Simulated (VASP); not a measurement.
# Co3W (Pm-3m) in VASP: further runs

Co3W is run at these levels: BLYP+D3(BJ); tasks: single point, relaxation of cell and atoms.

All numbers are computed with VASP 6.6.1; they aren't measurements. Logs are shortened: lines on timing, memory, paths and dates and some standing lists are left out, and cuts for length are marked.

## 1. The cell of the first run

It takes space group Pm-3m (No. 221, cubic). The conventional cell has a = 3.567 Å, b = 3.567 Å, c = 3.567 Å, α = 90.00°, β = 90.00°, γ = 90.00°. Co (site symmetry 4/mmm) has 8 Co at 2.52 Å and 4 W at 2.52 Å within 3.3 Å. W (site symmetry m-3m) has 12 Co at 2.52 Å within 3.3 Å.

## 2. Single point, BLYP+D3(BJ), collinear spin, ferromagnetic start

Input file INCAR:

```
AGGAC = 1.0
AGGAX = 1.0
ALDAC = 0.0
ALDAX = 1.0
ALGO = Normal
EDIFF = 1E-6
ENCUT = 520
GGA = B5
ISIF = 2
ISMEAR = -1
ISPIN = 2
IVDW = 12
LASPH = True
LCHARG = True
LELF = True
LMAXMIX = 4
LORBIT = 11
LREAL = False
LVHAR = True
LWAVE = False
MAGMOM = 2.5 2.5 2.5 0
NBANDS = 32
NELM = 150
PREC = Accurate
SIGMA = 0.01
VDW_A1 = 0.4298
VDW_A2 = 4.2359
VDW_S6 = 1.0
VDW_S8 = 2.6996
```

Input file KPOINTS:

```
k-points
0
Gamma
  8 8 8
```

Input file POSCAR:

```
Co3W
1.0
    3.5671602739      0.0000000000      0.0000000000
    0.0000000000      3.5671602739      0.0000000000
    0.0000000000      0.0000000000      3.5671602739
Co W
3 1
Direct
    0.5000000000      0.5000000000      0.0000000000
    0.0000000000      0.5000000000      0.5000000000
    0.5000000000      0.0000000000      0.5000000000
    0.0000000000      0.0000000000      0.0000000000
```

Potentials or basis: VASP PAW PBE potentials, release 64 (Co, W_sv).

On the command line:

```bash
cat potpaw_PBE.64/Co/POTCAR potpaw_PBE.64/W_sv/POTCAR > POTCAR
mpirun -np 1 vasp_std > vasp.out
```

OUTCAR:

```text
EDIFF = 1E-6
   ENCUT = 520
   GGA = B5
   ISIF = 2
   ISMEAR = -1
   ISPIN = 2
   IVDW = 12
   LASPH = True
   LORBIT = 11
   LREAL = False
   NELM = 150
   PREC = Accurate
 IVDW          = 12

 ion  position               nearest neighbor table
   1  0.500  0.500  0.000-   2 2.52   3 2.52   4 2.52   2 2.52   3 2.52   3 2.52   4 2.52   3 2.52
                             2 2.52   4 2.52   2 2.52   4 2.52
   2  0.000  0.500  0.500-   1 2.52   3 2.52   4 2.52   1 2.52   4 2.52   3 2.52   4 2.52   4 2.52
                             1 2.52   3 2.52   1 2.52   3 2.52
   3  0.500  0.000  0.500-   1 2.52   2 2.52   4 2.52   1 2.52   4 2.52   1 2.52   2 2.52   1 2.52
                             2 2.52   4 2.52   4 2.52   2 2.52
   4  0.000  0.000  0.000-   1 2.52   2 2.52   3 2.52   2 2.52   3 2.52   1 2.52   2 2.52   2 2.52
                             1 2.52   3 2.52   3 2.52   1 2.52

  LATTYP: Found a simple cubic cell.
 ALAT       =     3.5671602739

  Lattice vectors:

 A1 = (   3.5671602739,   0.0000000000,   0.0000000000)
 A2 = (   0.0000000000,   3.5671602739,   0.0000000000)
 A3 = (   0.0000000000,   0.0000000000,   3.5671602739)

Analysis of symmetry for initial positions (statically):
=====================================================================
 Subroutine PRICEL returns:
 Original cell was already a primitive cell.

 Routine SETGRP: Setting up the symmetry group for a
 simple cubic supercell.

 Subroutine GETGRP returns: Found 48 space group operations
 (whereof 48 operations were pure point group operations)
 out of a pool of 48 trial point group operations.

The static configuration has the point symmetry O_h .

Analysis of symmetry for dynamics (positions and initial velocities):
=====================================================================
 Subroutine PRICEL returns:
 Original cell was already a primitive cell.

 Routine SETGRP: Setting up the symmetry group for a
 simple cubic supercell.

 Subroutine GETGRP returns: Found 48 space group operations
 (whereof 48 operations were pure point group operations)
 out of a pool of 48 trial point group operations.

The dynamic configuration has the point symmetry O_h .

Analysis of structural, dynamic, and magnetic symmetry:
=====================================================================
 Subroutine PRICEL returns:
 Original cell was already a primitive cell.

 Routine SETGRP: Setting up the symmetry group for a
 simple cubic supercell.

 Subroutine GETGRP returns: Found 48 space group operations
 (whereof 48 operations were pure point group operations)
 out of a pool of 48 trial point group operations.

The overall configuration has the point symmetry O_h .

 Subroutine INISYM returns: Found 48 space group operations
 (whereof 48 operations are pure point group operations),
 and found     1 'primitive' translations

----------------------------------------------------------------------------------------

                                     Primitive cell

  volume of cell :      45.3908

  direct lattice vectors                    reciprocal lattice vectors
     3.567160274  0.000000000  0.000000000     0.280335035  0.000000000  0.000000000
     0.000000000  3.567160274  0.000000000     0.000000000  0.280335035  0.000000000
     0.000000000  0.000000000  3.567160274     0.000000000  0.000000000  0.280335035

  length of vectors
     3.567160274  3.567160274  3.567160274     0.280335035  0.280335035  0.280335035

  position of ions in fractional coordinates (direct lattice)
     0.500000000  0.500000000  0.000000000
     0.000000000  0.500000000  0.500000000
     0.500000000  0.000000000  0.500000000
     0.000000000  0.000000000  0.000000000

  ion indices of the primitive-cell ions
   primitive index   ion index
                 1           1
                 2           2
                 3           3
                 4           4

----------------------------------------------------------------------------------------

 KPOINTS: k-points

Automatic generation of k-mesh.
 Grid dimensions read from file:
 generate k-points for:    8    8    8

 Generating k-lattice:

  Cartesian coordinates                     Fractional coordinates (reciprocal lattice)
     0.035041879  0.000000000  0.000000000     0.125000000  0.000000000  0.000000000
     0.000000000  0.035041879  0.000000000     0.000000000  0.125000000  0.000000000
     0.000000000  0.000000000  0.035041879     0.000000000  0.000000000  0.125000000

  Length of vectors
     0.035041879  0.035041879  0.035041879

  Shift w.r.t. Gamma in fractional coordinates (k-lattice)
     0.000000000  0.000000000  0.000000000

 Subroutine IBZKPT returns following result:
 ===========================================

 Found     35 irreducible k-points:

 Following reciprocal coordinates:
            Coordinates               Weight
  0.000000  0.000000  0.000000      1.000000
  0.125000  0.000000  0.000000      6.000000
  0.250000  0.000000  0.000000      6.000000
  0.375000  0.000000  0.000000      6.000000
  0.500000  0.000000  0.000000      3.000000
  0.125000  0.125000  0.000000     12.000000
[... 16 lines left out ...]
  0.375000  0.375000  0.125000     24.000000
  0.500000  0.375000  0.125000     24.000000
 [... further k-points ...]
   k-points           NKPTS =     35   k-points in BZ     NKDIM =     35   number of bands    NBANDS=     32
   number of dos      NEDOS =    301   number of ions     NIONS =      4
   total plane-waves  NPLWV =  21952
   dimension x,y,z NGX =    28 NGY =   28 NGZ =   28
   dimension x,y,z NGXF=    56 NGYF=   56 NGZF=   56
   ions per type =               3   1
   NGX,Y,Z   is equivalent  to a cutoff of  13.05, 13.05, 13.05 a.u.
   NGXF,Y,Z  is equivalent  to a cutoff of  26.10, 26.10, 26.10 a.u.
 SYSTEM =  unknown system
   PREC   = accura    normal or accurate (medium, high low for compatibility)
   ISTART =      0    job   : 0-new  1-cont  2-samecut
   ICHARG =      2    charge: 1-file 2-atom 10-const
   ISPIN  =      2    spin polarized calculation?
   LNONCOLLINEAR =      F non collinear calculations
   LSORBIT =      F    spin-orbit coupling
   LASPH  =      T    aspherical Exc in radial PAW
   ENCUT  =  520.0 eV  38.22 Ry    6.18 a.u.   6.63  6.63  6.63*2*pi/ulx,y,z
   NELM   =    150;   NELMIN=  2; NELMDL= -5     # of ELM steps
   EDIFF  = 0.1E-05   stopping-criterion for ELM
   LREAL  =      F    real-space projection
   EDIFFG = 0.1E-04   stopping-criterion for IOM
   NSW    =      0    number of steps for IOM
   IBRION =     -1    ionic relax: 0-MD 1-quasi-New 2-CG
   NFREE  =      0    steps in history (QN), initial steepest desc. (CG)
   ISIF   =      2    stress and relaxation
   ISYM   =      2    0-nonsym 1-usesym 2-fastsym
   POTIM  = 0.5000    time-step for ionic-motion
   TEBEG  =    0.0;   TEEND  =   0.0 temperature during run
   PSTRESS=    0.0 pullay stress
   NELECT =      41.0000    total number of electrons
   NUPDOWN=      -1.0000    fix difference up-down
   EMIN   =  10.00;   EMAX   =-10.00  energy-range for DOS
   EFERMI =   0.00;   METHOD = LEGACY
   ISMEAR =    -1;   SIGMA  =   0.01  broadening in eV -4-tet -1-fermi 0-gaus
   EFERMI_NEDOS =   21; number of points for ismear=-14 and -15
   IALGO  =     38    algorithm
   IMIX   =      4    mixing-type and parameters
     AMIX     =   0.40;   BMIX     =  1.00
     AMIX_MAG =   1.60;   BMIX_MAG =  1.00
  volume/ion in A,a.u.               =      11.35        76.58
  Fermi-wavevector in a.u.,A,eV,Ry     =   1.582511  2.990513 34.073643  2.504342
  Thomas-Fermi vector in A             =   2.682423
   LORBIT       =     11    0 simple, 1 ext, 2 COOP (PROOUT), +10 PAW based schemes
   GGA     = B5    functional components
   LHFCALC =     F    Hartree Fock is set to
   AEXX    =    0.0000 exact exchange contribution
   IVDW    =    12    specifies the selected vdW correction
   LEPSILON=     F    determine dielectric tensor
   LRPA    =     F    only Hartree local field effects (RPA)
 spin polarized calculation
  energy-cutoff  :      520.00
  volume of cell :       45.39
 maximum number of plane-waves:      1236
 NGX is ok and might be reduce to    28
   NGX = 13   NGY = 13   NGZ = 13

 number of electron      41.0000030 magnetization       0.7312840

 Free energy of the ion-electron system (eV)
  ---------------------------------------------------
  ext. energy  EPLUGINS =         0.00000000
  ---------------------------------------------------
  free energy    TOTEN  =       -29.47055715 eV

  energy without entropy =      -29.46986967  energy(sigma->0) =      -29.47021341

 E-fermi :  12.1105     XC(G=0): -13.2357

 val. band max:       12.1019677439   @ k =   0.5000   0.5000   0.2500
 cond. band min:      12.1171549054   @ k =   0.1250   0.1250   0.0000
 fundamental gap:      0.0151871615
 Fermi energy:        12.1104952926

 spin component 1

 k-point     1 :       0.0000    0.0000    0.0000
  band No.  band energies     occupation
      1     -61.9664      1.00000
      2     -26.4257      1.00000
      3     -26.4257      1.00000
      4     -26.4257      1.00000
      5       2.7930      1.00000
      6       6.1602      1.00000
[... 829 lines left out ...]
     31      24.1254      0.00000
     32      25.3401      0.00000

 [... further k-points ...]

 spin component 2

 k-point     1 :       0.0000    0.0000    0.0000
  band No.  band energies     occupation
      1     -62.0125      1.00000
      2     -26.4854      1.00000
      3     -26.4854      1.00000
      4     -26.4854      1.00000
      5       2.7706      1.00000
      6       6.2176      1.00000
[... 829 lines left out ...]
     31      24.2080      0.00000
     32      25.3557      0.00000

 [... further k-points ...]

------------------------ aborting loop because EDIFF is reached ----------------------------------------

 Edisp (eV)   -4.89205

 E8    (eV) :    -3.7017

  FORCE on cell =-STRESS in cart. coord.  units (eV):
  Direction    XX          YY          ZZ          XY          YZ          ZX
  --------------------------------------------------------------------------------------
  -------------------------------------------------------------------------------------
  Total       0.15577     0.15577     0.15577     0.00000    -0.00000     0.00000
  in kB       5.49816     5.49816     5.49816     0.00000    -0.00000     0.00000
  external pressure =        5.50 kB  Pullay stress =        0.00 kB

 VOLUME and BASIS-vectors are now :
 -----------------------------------------------------------------------------
  energy-cutoff  :      520.00
  volume of cell :       45.39
      direct lattice vectors                 reciprocal lattice vectors
     3.567160274  0.000000000  0.000000000     0.280335035  0.000000000  0.000000000
     0.000000000  3.567160274  0.000000000     0.000000000  0.280335035  0.000000000
     0.000000000  0.000000000  3.567160274     0.000000000  0.000000000  0.280335035

 POSITION                                       TOTAL-FORCE (eV/Angst)
 -----------------------------------------------------------------------------------
      1.78358      1.78358      0.00000         0.000000      0.000000      0.000000
      0.00000      1.78358      1.78358         0.000000      0.000000      0.000000
      1.78358      0.00000      1.78358         0.000000      0.000000      0.000000
      0.00000      0.00000      0.00000         0.000000      0.000000      0.000000
 -----------------------------------------------------------------------------------
    total drift:                                0.000000      0.000000      0.000000

  FREE ENERGIE OF THE ION-ELECTRON SYSTEM (eV)
  ---------------------------------------------------
  free  energy   TOTEN  =       -34.3626074388 eV

  energy  without entropy=      -34.3619199615  energy(sigma->0) =      -34.36226370

 total charge

# of ion       s       p       d       tot
------------------------------------------
    1        0.512   0.582   7.433   8.527
    2        0.512   0.582   7.433   8.527
    3        0.512   0.582   7.433   8.527
    4        2.450   6.322   3.346  12.118
--------------------------------------------------
tot          3.986   8.068  25.645  37.699

 magnetization (x)

# of ion       s       p       d       tot
------------------------------------------
    1       -0.003  -0.012   0.307   0.292
    2       -0.003  -0.012   0.307   0.292
    3       -0.003  -0.012   0.307   0.292
    4       -0.004  -0.012  -0.098  -0.114
--------------------------------------------------
tot         -0.013  -0.047   0.824   0.763
```

Wall time 57 s (1 thread of Intel Xeon 6975P-C (Granite Rapids), shared host); peak memory 0.23 GiB.

Results:

```yaml
Free_energy: -34.3626 eV
Pressure: 0.5 GPa
Net_moment: 0.73 μB per cell
Site_moments: Co +0.29; W -0.11 μB
Valence_electrons_inside_the_program's_atomic_spheres: Co 8.53; W 12.12
Dispersion_energy_per_atom: -1.223 eV
```

Levels at points of the mesh, in eV from the Fermi level:
Spin up:
```csv
k point,band 17,band 18,band 19,band 20,band 21,band 22,band 23,band 24,band 25,band 26
"(0.00, 0.00, 0.00)",-0.20,0.12,0.12,0.12,1.79,1.79,2.96,2.96,2.96,3.18
"(0.50, 0.00, 0.00)",-1.24,-1.24,-1.17,-0.45,-0.12,-0.12,0.12,0.94,1.18,3.02
"(0.50, 0.50, 0.00)",-1.55,-1.33,-1.33,-1.14,-0.93,0.51,0.51,1.00,1.66,1.66
"(0.50, 0.50, 0.50)",-0.24,-0.12,-0.12,-0.12,0.47,0.47,0.47,1.44,1.44,1.44
```
Spin down:
| k point | band 17 | band 18 | band 19 | band 20 | band 21 | band 22 | band 23 | band 24 |
| --- | --- | --- | --- | --- | --- | --- | --- | --- |
| (0.00, 0.00, 0.00) | 0.13 | 0.59 | 0.60 | 0.60 | 1.93 | 1.93 | 2.95 | 2.95 |
| (0.50, 0.00, 0.00) | -0.92 | -0.92 | -0.91 | -0.24 | 0.08 | 0.08 | 0.60 | 1.12 |
| (0.50, 0.50, 0.00) | -1.26 | -1.15 | -1.15 | -0.94 | -0.48 | 0.70 | 0.70 | 0.92 |
| (0.50, 0.50, 0.50) | -0.24 | 0.30 | 0.30 | 0.30 | 0.44 | 0.44 | 0.44 | 1.69 |

Caveat: the PAW data sets were made with another functional, which shifts forces and pressure a little; spin-orbit coupling is left out, which moves the levels of the heavy elements; pairwise dispersion overbinds metals, which lowers pressure and volume.

(Part 1 of 2 ends here.)
